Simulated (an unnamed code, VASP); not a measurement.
# Cross-check of MoSe2 between VASP and the unnamed code, part 2 of 2

Aim: how closely do two programs agree when they are given the same cell, functional and k mesh? Of the first pair: The structure shown is the start of the unnamed-code relaxation below; VASP solves that cell, so the two are compared at the walk's first step.

VASP 6.6.1 and the unnamed code.

So far: The starting structure; the unnamed code: relaxation, PBEsol with D3(BJ); VASP: single point, PBEsol with D3(BJ), start cell, pair 1.

**4. Differences**

Known differences besides the potentials themselves: the data sets hold 46 valence electrons in the unnamed code (on its default PAW (the set named soft_2) files) and 26 in VASP; the cutoff is 420 eV in the unnamed code and 400 eV in VASP; the unnamed code makes its cores anew for this functional, VASP keeps those of its PBE data sets. Total energies have different zeros and are not compared.

Forces (eV/Å; atoms numbered as in POSCAR):

| atom | unnamed code x, y, z | VASP x, y, z |
| --- | --- | --- |
| Se1 | 0.000, 0.000, 0.639 | 0.000, 0.000, 0.693 |
| Se2 | 0.000, 0.000, -0.737 | 0.000, 0.000, -0.792 |
| Mo3 | 0.000, 0.000, 0.098 | 0.000, 0.000, 0.099 |

The forces differ by 26 meV/Å r.m.s., which is 7.3 % of the r.m.s. force of 0.352 eV/Å (both taken over all components). Where the cell holds vacuum, a pressure given here is an average over it and none of the material.

**5. What the set-up changes**

Further runs change the set-up of one program: the unnamed code's method, potentials or start, or VASP's data sets, cutoff or form of LDA. The table gives that difference for each run.

| run | r.m.s. force difference (meV/Å) |
| --- | --- |
| as above | 26 |
| VASP with the data sets Se_sv_GW and Mo and a cutoff of 620 eV | 11 |

**6. The unnamed code: relaxation, PBEsol with D3(BJ)**

This run makes the geometry at which the two programs are then compared.

The structure compared here is the end of the unnamed-code relaxation.

This is the run of step 2 again, met here at its other cell.

**7. VASP: single point, PBEsol with D3(BJ), cell relaxed in part, pair 2**

The same cell, functional, mesh and smearing now go to VASP, with its own data sets.

INCAR reads:

```
SYSTEM = MoSe2
PREC = Accurate
ENCUT = 500
EDIFF = 1E-06
NELM = 120
ISMEAR = -1
SIGMA = 0.02
LREAL = .FALSE.
ALGO = Normal
GGA = PS
IVDW = 12
NBANDS = 19
LASPH = .TRUE.
LORBIT = 11
LWAVE = .FALSE.
LCHARG = .FALSE.
ISIF = 2
GGA_COMPAT = .FALSE.
EFERMI = MIDGAP
```

POSCAR reads:

```
MoSe2
1.0
    3.2357610770     -0.0000000003      0.0000000000
   -1.6178805383      2.8022512934      0.0000000000
    0.0000000000      0.0000000000     18.2255359994
Se Mo
2 1
Direct
    1.0000000000      0.0000000000      0.5916464766
    1.0000000000      0.0000000000      0.4082330772
    0.3333333333      0.6666666667      0.4999397769
```

KPOINTS reads:

```
Automatic mesh
0
Gamma
6 6 1
0 0 0
```

Potentials, in the order of the species: Se and Mo_sv (PBE family, release 64).

Run with:

```console
> mpirun -np 1 vasp_std
```

Numbers of over 12 decimals in the logs are rounded to 6 here.

The program printed:

```text
[banner, memory and clock lines left out]
running    1 mpi-ranks, on    1 nodes
[...]
[... a notice as in an earlier step ...]

 LDA part: xc-table for (Slater+PW92), standard interpolation
 POSCAR, INCAR and KPOINTS ok, starting setup
[...]
entering main loop
       N       E                     dE             d eps       ncg     rms          rms(c)
DAV:   1     0.154714913368E+03    0.15471E+03   -0.13337E+04   354   0.106E+03
DAV:   2    -0.130996566089E+02   -0.16781E+03   -0.16470E+03   357   0.244E+02
DAV:   3    -0.225001056521E+02   -0.94004E+01   -0.93373E+01   353   0.522E+01
DAV:   4    -0.226321410930E+02   -0.13204E+00   -0.13170E+00   334   0.635E+00
[...]
DAV:  19    -0.215794017285E+02   -0.18020E-04   -0.13116E-06   271   0.337E-03    0.962E-04
DAV:  20    -0.215794064256E+02   -0.46971E-05   -0.22066E-07   233   0.133E-03    0.507E-04
DAV:  21    -0.215794074154E+02   -0.98983E-06   -0.48606E-08   210   0.723E-04
   1 F= -.22452162E+02 E0= -.22452162E+02  d E =-.141498E-17
```

From OUTCAR (step 7):

```text
 Edisp (eV)   -0.87276

  Total       0.10551     0.10551     0.12836    -0.00000     0.00000     0.00000
  in kB       1.02289     1.02289     1.24447    -0.00000     0.00000     0.00000
  external pressure =        1.10 kB  Pullay stress =        0.00 kB

 POSITION                                       TOTAL-FORCE (eV/Angst)
 -----------------------------------------------------------------------------------
      0.00000      0.00000     10.78307        -0.000000      0.000000      0.044402
      0.00000      0.00000      7.44027        -0.000000      0.000000     -0.044402
     -0.00000      1.86817      9.11167         0.000000     -0.000000      0.000000
 -----------------------------------------------------------------------------------
    total drift:                                0.000000     -0.000000     -0.000001

  FREE ENERGIE OF THE ION-ELECTRON SYSTEM (eV)
  ---------------------------------------------------
  free  energy   TOTEN  =       -22.4521624343 eV

  energy  without entropy=      -22.4521624343  energy(sigma->0) =      -22.45216243

[... 1 part as in an earlier step ...]

[... 2 further parts left out ...]
[key lines of the parts left out:]
E-fermi :  -0.3954
```

**8. Differences**

What differs besides the data sets and the points named for the pairs above, as far as they apply: the data sets hold 46 valence electrons in the unnamed code (on its default PAW (the set named soft_2) files) and 26 in VASP; the cutoff is 420 eV in the unnamed code and 500 eV in VASP; the unnamed code's pressure holds a Pulay correction, VASP's none. Total energies have different zeros and are not compared.

Compared:

| quantity | unnamed code | VASP | difference |
| --- | --- | --- | --- |
| pressure (GPa) | -0.02 | 0.11 | -0.13 |
| gap on the k mesh (eV) | 1.588 | 1.591 | -0.003 |

Forces (eV/Å; atoms numbered as in POSCAR):

| atom | unnamed code x, y, z | VASP x, y, z |
| --- | --- | --- |
| Se1 | 0.000, 0.000, -0.005 | 0.000, 0.000, 0.044 |
| Se2 | 0.000, 0.000, 0.005 | 0.000, 0.000, -0.044 |
| Mo3 | 0.000, 0.000, 0.001 | 0.000, 0.000, 0.000 |

The forces differ by 23 meV/Å r.m.s., where the r.m.s. force is 0.002 eV/Å in the unnamed code and 0.021 eV/Å in VASP: the atoms lie near their places of rest in the unnamed code, so a percentage would say little (all taken over all components). A gap on the mesh is an upper bound, since the band edges may lie between its points. Where the cell holds vacuum, a pressure given here is an average over it and none of the material.

**9. What came out**

* r.m.s. force difference (single point, PBEsol with D3(BJ), start cell, pair 1): 7.3 % of the r.m.s. force
* r.m.s. force difference (single point, PBEsol with D3(BJ), cell relaxed in part, pair 2): 23 meV/Å

**Reading.** The r.m.s. force difference is 7.3 % of the r.m.s. force (single point, PBEsol with D3(BJ), start cell, pair 1), beyond the 3 % picked in this series as the mark of a large difference. The data sets hold unlike numbers of valence electrons (46 in the unnamed code and 26 in VASP), so part of the differences may come from the potentials. Single point, PBEsol with D3(BJ), start cell, pair 1, VASP with the data sets Se_sv_GW and Mo and a cutoff of 620 eV: r.m.s. force difference goes from 26 to 11 meV/Å. What causes the difference of the single point, PBEsol with D3(BJ), cell relaxed in part, pair 2 pair stays open here. How closely two codes agree says nothing of how well the functional describes the real material.

[Lines on the potential files, build, host, timing and source positions are cut from VASP's logs without a mark.]

[Logs are printed without paths, hosts, clocks, repeated set-up lines and the standing remarks that a program may print on its own settings, such as how far it seeks lower states.]

[Hosts, paths, dates, database ids (printed as entryN), source tags and the programs' standing remarks are cut or masked in the printed files.]

[VASP runs that did not converge can be left out without a line of their own.]
